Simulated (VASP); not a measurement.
# TiPd (Pm-3m) in VASP: further runs

TiPd is run at these levels: PBEsol; tasks: single point.

Program: VASP 6.6.1. These are calculated values, not measurements. Logs are shortened: lines on timing, memory, paths and dates and some standing lists are left out, and cuts for length are marked.

### 1 The cell of the first run

It takes space group Pm-3m (No. 221, cubic). The conventional cell has a = 3.236 Å, b = 3.236 Å, c = 3.236 Å, α = 90.00°, β = 90.00°, γ = 90.00°. Within 3.7 Å of Ti (site symmetry m-3m) lie 8 Pd at 2.80 Å and 6 Ti at 3.24 Å. Within 3.7 Å of Pd (site symmetry m-3m) lie 8 Ti at 2.80 Å and 6 Pd at 3.24 Å.

### 2 Single point, PBEsol

File INCAR:

```
SYSTEM = TiPd
PREC = Accurate
ENCUT = 520
EDIFF = 1E-6
ISMEAR = -1
SIGMA = 0.15
LREAL = .False.
LASPH = .True.
NELM = 100
ALGO = Normal
ISIF = 2
LWAVE = .False.
LCHARG = .False.
GGA = PS
NBANDS = 18
```

File KPOINTS:

```
regular mesh
0
Gamma
  9 9 9
  0 0 0
```

File POSCAR:

```
TiPd
1.0
    3.2355570561      0.0000000000      0.0000000000
    0.0000000000      3.2355570561      0.0000000000
    0.0000000000      0.0000000000      3.2355570561
Ti Pd
1 1
Direct
    0.5000000000      0.5000000000      0.5000000000
    0.0000000000      0.0000000000      0.0000000000
```

Potentials or basis: VASP PAW PBE potentials, release 64 (Ti_sv, Pd).

On the command line:

```bash
$ cat potpaw_PBE.64/Ti_sv/POTCAR potpaw_PBE.64/Pd/POTCAR > POTCAR
$ mpirun -np 1 vasp_std > vasp.out
```

OUTCAR:

```text
SYSTEM = TiPd
   PREC = Accurate
   ENCUT = 520
   EDIFF = 1E-6
   ISMEAR = -1
   LREAL = .False.
   LASPH = .True.
   NELM = 100
   ISIF = 2
   GGA = PS

 ion  position               nearest neighbor table
   1  0.500  0.500  0.500-   2 2.80   2 2.80   2 2.80   2 2.80   2 2.80   2 2.80   2 2.80   2 2.80

   2  0.000  0.000  0.000-   1 2.80   1 2.80   1 2.80   1 2.80   1 2.80   1 2.80   1 2.80   1 2.80

  LATTYP: Found a simple cubic cell.
 ALAT       =     3.2355570561

  Lattice vectors:

 A1 = (   3.2355570561,   0.0000000000,   0.0000000000)
 A2 = (   0.0000000000,   3.2355570561,   0.0000000000)
 A3 = (   0.0000000000,   0.0000000000,   3.2355570561)

Analysis of symmetry for initial positions (statically):
=====================================================================
 Subroutine PRICEL returns:
 Original cell was already a primitive cell.

 Routine SETGRP: Setting up the symmetry group for a
 simple cubic supercell.

 Subroutine GETGRP returns: Found 48 space group operations
 (whereof 48 operations were pure point group operations)
 out of a pool of 48 trial point group operations.

The static configuration has the point symmetry O_h .

Analysis of symmetry for dynamics (positions and initial velocities):
=====================================================================
 Subroutine PRICEL returns:
 Original cell was already a primitive cell.

 Routine SETGRP: Setting up the symmetry group for a
 simple cubic supercell.

 Subroutine GETGRP returns: Found 48 space group operations
 (whereof 48 operations were pure point group operations)
 out of a pool of 48 trial point group operations.

The dynamic configuration has the point symmetry O_h .

 Subroutine INISYM returns: Found 48 space group operations
 (whereof 48 operations are pure point group operations),
 and found     1 'primitive' translations

----------------------------------------------------------------------------------------

                                     Primitive cell

  volume of cell :      33.8725

  direct lattice vectors                    reciprocal lattice vectors
     3.235557056  0.000000000  0.000000000     0.309065791  0.000000000  0.000000000
     0.000000000  3.235557056  0.000000000     0.000000000  0.309065791  0.000000000
     0.000000000  0.000000000  3.235557056     0.000000000  0.000000000  0.309065791

  length of vectors
     3.235557056  3.235557056  3.235557056     0.309065791  0.309065791  0.309065791

  position of ions in fractional coordinates (direct lattice)
     0.500000000  0.500000000  0.500000000
     0.000000000  0.000000000  0.000000000

  ion indices of the primitive-cell ions
   primitive index   ion index
                 1           1
                 2           2

----------------------------------------------------------------------------------------

 KPOINTS: regular mesh

Automatic generation of k-mesh.
 Grid dimensions read from file:
 generate k-points for:    9    9    9

 Generating k-lattice:

  Cartesian coordinates                     Fractional coordinates (reciprocal lattice)
     0.034340643  0.000000000  0.000000000     0.111111111  0.000000000  0.000000000
     0.000000000  0.034340643  0.000000000     0.000000000  0.111111111  0.000000000
     0.000000000  0.000000000  0.034340643     0.000000000  0.000000000  0.111111111

  Length of vectors
     0.034340643  0.034340643  0.034340643

  Shift w.r.t. Gamma in fractional coordinates (k-lattice)
     0.000000000  0.000000000  0.000000000

 Subroutine IBZKPT returns following result:
 ===========================================

 Found     35 irreducible k-points:

 Following reciprocal coordinates:
            Coordinates               Weight
  0.000000  0.000000  0.000000      1.000000
  0.111111  0.000000  0.000000      6.000000
  0.222222  0.000000  0.000000      6.000000
  0.333333  0.000000  0.000000      6.000000
  0.444444  0.000000  0.000000      6.000000
  0.111111  0.111111  0.000000     12.000000
[... 16 lines left out ...]
  0.333333  0.333333  0.111111     24.000000
  0.444444  0.333333  0.111111     48.000000
 [... further k-points ...]
   k-points           NKPTS =     35   k-points in BZ     NKDIM =     35   number of bands    NBANDS=     18
   number of dos      NEDOS =    301   number of ions     NIONS =      2
   total plane-waves  NPLWV =  13824
   dimension x,y,z NGX =    24 NGY =   24 NGZ =   24
   dimension x,y,z NGXF=    48 NGYF=   48 NGZF=   48
   ions per type =               1   1
   NGX,Y,Z   is equivalent  to a cutoff of  12.33, 12.33, 12.33 a.u.
   NGXF,Y,Z  is equivalent  to a cutoff of  24.66, 24.66, 24.66 a.u.
 SYSTEM =  TiPd
   PREC   = accura    normal or accurate (medium, high low for compatibility)
   ISTART =      0    job   : 0-new  1-cont  2-samecut
   ICHARG =      2    charge: 1-file 2-atom 10-const
   ISPIN  =      1    spin polarized calculation?
   LNONCOLLINEAR =      F non collinear calculations
   LSORBIT =      F    spin-orbit coupling
   LASPH  =      T    aspherical Exc in radial PAW
   ENCUT  =  520.0 eV  38.22 Ry    6.18 a.u.   6.02  6.02  6.02*2*pi/ulx,y,z
   NELM   =    100;   NELMIN=  2; NELMDL= -5     # of ELM steps
   EDIFF  = 0.1E-05   stopping-criterion for ELM
   LREAL  =      F    real-space projection
   EDIFFG = 0.1E-04   stopping-criterion for IOM
   NSW    =      0    number of steps for IOM
   IBRION =     -1    ionic relax: 0-MD 1-quasi-New 2-CG
   NFREE  =      0    steps in history (QN), initial steepest desc. (CG)
   ISIF   =      2    stress and relaxation
   ISYM   =      2    0-nonsym 1-usesym 2-fastsym
   POTIM  = 0.5000    time-step for ionic-motion
   TEBEG  =    0.0;   TEEND  =   0.0 temperature during run
   PSTRESS=    0.0 pullay stress
   NELECT =      22.0000    total number of electrons
   NUPDOWN=      -1.0000    fix difference up-down
   EMIN   =  10.00;   EMAX   =-10.00  energy-range for DOS
   EFERMI =   0.00;   METHOD = LEGACY
   ISMEAR =    -1;   SIGMA  =   0.15  broadening in eV -4-tet -1-fermi 0-gaus
   EFERMI_NEDOS =   21; number of points for ismear=-14 and -15
   IALGO  =     38    algorithm
   IMIX   =      4    mixing-type and parameters
     AMIX     =   0.40;   BMIX     =  1.00
     AMIX_MAG =   1.60;   BMIX_MAG =  1.00
  volume/ion in A,a.u.               =      16.94       114.29
  Fermi-wavevector in a.u.,A,eV,Ry     =   1.417751  2.679161 27.347958  2.010018
  Thomas-Fermi vector in A             =   2.538949
   LORBIT       =      0    0 simple, 1 ext, 2 COOP (PROOUT), +10 PAW based schemes
   GGA     = PS    functional components
   LHFCALC =     F    Hartree Fock is set to
   AEXX    =    0.0000 exact exchange contribution
   IVDW    =     0    specifies the selected vdW correction
   LEPSILON=     F    determine dielectric tensor
   LRPA    =     F    only Hartree local field effects (RPA)
 non-spin polarized calculation
  energy-cutoff  :      520.00
  volume of cell :       33.87
 maximum number of plane-waves:       931
   NGX = 13   NGY = 13   NGZ = 13

 number of electron      21.9999994 magnetization

 Free energy of the ion-electron system (eV)
  ---------------------------------------------------
  ext. energy  EPLUGINS =         0.00000000
  ---------------------------------------------------
  free energy    TOTEN  =       -15.23602194 eV

  energy without entropy =      -15.00135092  energy(sigma->0) =      -15.11868643

 E-fermi :   8.7840     XC(G=0): -12.1601

 val. band max:        8.7272224005   @ k =   0.4444   0.4444   0.1111
 cond. band min:       8.7939624741   @ k =   0.3333   0.2222   0.0000
 fundamental gap:      0.0667400735
 Fermi energy:         8.7840420274

 k-point     1 :       0.0000    0.0000    0.0000
  band No.  band energies     occupation
      1     -48.5689      2.00000
      2     -24.8227      2.00000
      3     -24.8227      2.00000
      4     -24.8227      2.00000
      5       1.7432      2.00000
      6       4.0437      2.00000
[... 10 lines left out ...]
     17      16.4289      0.00000
     18      16.4289      0.00000

 k-point     2 :       0.1111    0.0000    0.0000
  band No.  band energies     occupation
      1     -48.5675      2.00000
      2     -24.8383      2.00000
      3     -24.8218      2.00000
      4     -24.8218      2.00000
      5       1.9548      2.00000
      6       4.1200      2.00000
[... 10 lines left out ...]
     17      16.9521      0.00000
     18      16.9521      0.00000

 k-point     3 :       0.2222    0.0000    0.0000
  band No.  band energies     occupation
      1     -48.5641      2.00000
      2     -24.8775      2.00000
      3     -24.8194      2.00000
      4     -24.8194      2.00000
      5       2.5541      2.00000
      6       4.3301      2.00000
[... 10 lines left out ...]
     17      18.2786      0.00000
     18      18.2786      0.00000

 k-point     4 :       0.3333    0.0000    0.0000
  band No.  band energies     occupation
      1     -48.5602      2.00000
      2     -24.9219      2.00000
      3     -24.8168      2.00000
      4     -24.8168      2.00000
      5       3.3985      2.00000
      6       4.6091      2.00000
[... 10 lines left out ...]
     17      20.0561      0.00000
     18      20.0561      0.00000

 k-point     5 :       0.4444    0.0000    0.0000
  band No.  band energies     occupation
      1     -48.5576      2.00000
      2     -24.9506      2.00000
      3     -24.8150      2.00000
      4     -24.8150      2.00000
      5       4.0841      2.00000
      6       4.8260      2.00000
[... 10 lines left out ...]
     17      22.0250      0.00000
     18      22.0250      0.00000

 k-point     6 :       0.1111    0.1111    0.0000
  band No.  band energies     occupation
      1     -48.5662      2.00000
      2     -24.8384      2.00000
      3     -24.8359      2.00000
      4     -24.8208      2.00000
      5       2.1595      2.00000
      6       4.2065      2.00000
[... 10 lines left out ...]
     17      16.1337      0.00000
     18      17.3974      0.00000

 k-point     7 :       0.2222    0.1111    0.0000
  band No.  band energies     occupation
      1     -48.5628      2.00000
      2     -24.8761      2.00000
      3     -24.8343      2.00000
      4     -24.8183      2.00000
      5       2.7344      2.00000
      6       4.4016      2.00000
[... 10 lines left out ...]
     17      17.1498      0.00000
     18      18.5848      0.00000

 k-point     8 :       0.3333    0.1111    0.0000
  band No.  band energies     occupation
      1     -48.5589      2.00000
      2     -24.9199      2.00000
      3     -24.8312      2.00000
      4     -24.8154      2.00000
      5       3.5263      2.00000
      6       4.6519      2.00000
[... 10 lines left out ...]
     17      18.6068      0.00000
     18      20.2502      0.00000
[... 229 lines left out ...]
     17      19.9417      0.00000
     18      20.3682      0.00000

 k-point    20 :       0.2222    0.2222    0.1111
  band No.  band energies     occupation
      1     -48.5583      2.00000
      2     -24.8733      2.00000
      3     -24.8682      2.00000
      4     -24.8300      2.00000
      5       3.3984      2.00000
      6       4.6499      2.00000
[... 10 lines left out ...]
     17      15.9333      0.00000
     18      18.1089      0.00000

 k-point    21 :       0.3333    0.2222    0.1111
  band No.  band energies     occupation
      1     -48.5546      2.00000
      2     -24.9132      2.00000
      3     -24.8663      2.00000
      4     -24.8266      2.00000
      5       3.9594      2.00000
      6       4.7097      2.00000
[... 10 lines left out ...]
     17      16.7213      0.00000
     18      19.1748      0.00000

 k-point    22 :       0.4444    0.2222    0.1111
  band No.  band energies     occupation
      1     -48.5522      2.00000
      2     -24.9407      2.00000
      3     -24.8636      2.00000
      4     -24.8243      2.00000
      5       4.3574      2.00000
      6       4.6022      2.00000
[... 10 lines left out ...]
     17      17.9352      0.00000
     18      19.6321      0.00000

 k-point    23 :       0.3333    0.3333    0.1111
  band No.  band energies     occupation
      1     -48.5511      2.00000
      2     -24.9096      2.00000
      3     -24.9057      2.00000
      4     -24.8228      2.00000
      5       4.1198      2.00000
      6       4.5389      2.00000
[... 10 lines left out ...]
     17      15.7721      0.00000
     18      19.3378      0.00000

 k-point    24 :       0.4444    0.3333    0.1111
  band No.  band energies     occupation
      1     -48.5488      2.00000
      2     -24.9345      2.00000
      3     -24.9041      2.00000
      4     -24.8203      2.00000
      5       4.1338      2.00000
      6       4.4358      2.00000
[... 10 lines left out ...]
     17      16.3007      0.00000
     18      17.7966      0.00000

 [... further k-points ...]
[... 5 lines left out ...]
  --------------------------------------------------------------------------------------
  -------------------------------------------------------------------------------------
  Total       -2.7221554     -2.7221554     -2.7221554      0.0000000      0.0000000     -0.0000000
  in kB     -128.7586173   -128.7586173   -128.7586173      0.0000000      0.0000000     -0.0000000
  external PRESSURE =    -128.7586173 kB  Pullay stress =       0.0000000 kB

 VOLUME and BASIS-vectors are now :
 -----------------------------------------------------------------------------
  energy-cutoff  :      520.00
  volume of cell :       33.87
      direct lattice vectors                 reciprocal lattice vectors
     3.235557056  0.000000000  0.000000000     0.309065791  0.000000000  0.000000000
     0.000000000  3.235557056  0.000000000     0.000000000  0.309065791  0.000000000
     0.000000000  0.000000000  3.235557056     0.000000000  0.000000000  0.309065791

 POSITION                                       TOTAL-FORCE (eV/Angst)
 -----------------------------------------------------------------------------------
      1.61778      1.61778      1.61778         0.000000      0.000000      0.000000
      0.00000      0.00000      0.00000         0.000000      0.000000      0.000000
 -----------------------------------------------------------------------------------
    total drift:                                0.000000      0.000000     -0.000000

  FREE ENERGIE OF THE ION-ELECTRON SYSTEM (eV)
  ---------------------------------------------------
  free  energy   TOTEN  =       -15.2360219385 eV

  energy  without entropy=      -15.0013509233  energy(sigma->0) =      -15.11868643
```

Wall time 11 s (1 thread of Intel Xeon 6975P-C, shared host); peak memory 0.15 GiB.

Results:

```
Free energy            : -15.2360 eV
Pressure               : -12.9 GPa
Band gap on the k mesh : zero (band 11 reaches 9.23 eV, above the bottom of band 12 at 7.65 eV)
```

Caveat: the PAW data sets were made with another functional, which shifts forces and pressure a little.

### 3 Single point, PBEsol

This run uses another cell than the first one, of 17.37 Å³/atom, 1.025 times its volume.

File INCAR:

```
SYSTEM = TiPd
PREC = Accurate ; ENCUT = 520
EDIFF = 1E-6 ; ISMEAR = -1
SIGMA = 0.15 ; LREAL = .FALSE.
LASPH = .TRUE. ; NELM = 60
ALGO = Normal ; ISIF = 2
LWAVE = .FALSE. ; LCHARG = .FALSE.
GGA = PS ; NBANDS = 18
```

File KPOINTS:

```
regular mesh
0
G
  9 9 9
  0 0 0
```

File POSCAR:

```
TiPd
1.0
    3.2626341063      0.0000000000      0.0000000000
    0.0000000000      3.2626341063      0.0000000000
    0.0000000000      0.0000000000      3.2626341063
Ti Pd
1 1
Direct
    0.5000000000      0.5000000000      0.5000000000
    0.0000000000      0.0000000000      0.0000000000
```

Potentials or basis: VASP PAW PBE potentials, release 64 (Ti_sv, Pd).

On the command line:

```bash
$ cat potpaw_PBE.64/Ti_sv/POTCAR potpaw_PBE.64/Pd/POTCAR > POTCAR
$ mpirun -np 1 vasp_std > vasp.out
```

Run time: 13 s. Hardware: 1 thread of Intel Xeon 6975P-C, shared host; peak memory 0.15 GiB.

The run converged. Its results:

```
Free energy            : -15.1610 eV
Pressure               : -15.3 GPa
Band gap on the k mesh : zero (band 11 reaches 8.89 eV, above the bottom of band 12 at 7.36 eV)
```

Levels at points of the mesh, in eV from the Fermi level:
```
           k point  band 7  band 8  band 9  band 10  band 11  band 12  band 13  band 14  band 15  band 16
(0.00, 0.00, 0.00)   -4.58   -2.75   -2.75    -2.75     0.43     0.43     1.93     1.93     1.93     7.52
```

Caveat: the PAW data sets were made with another functional, which shifts forces and pressure a little.
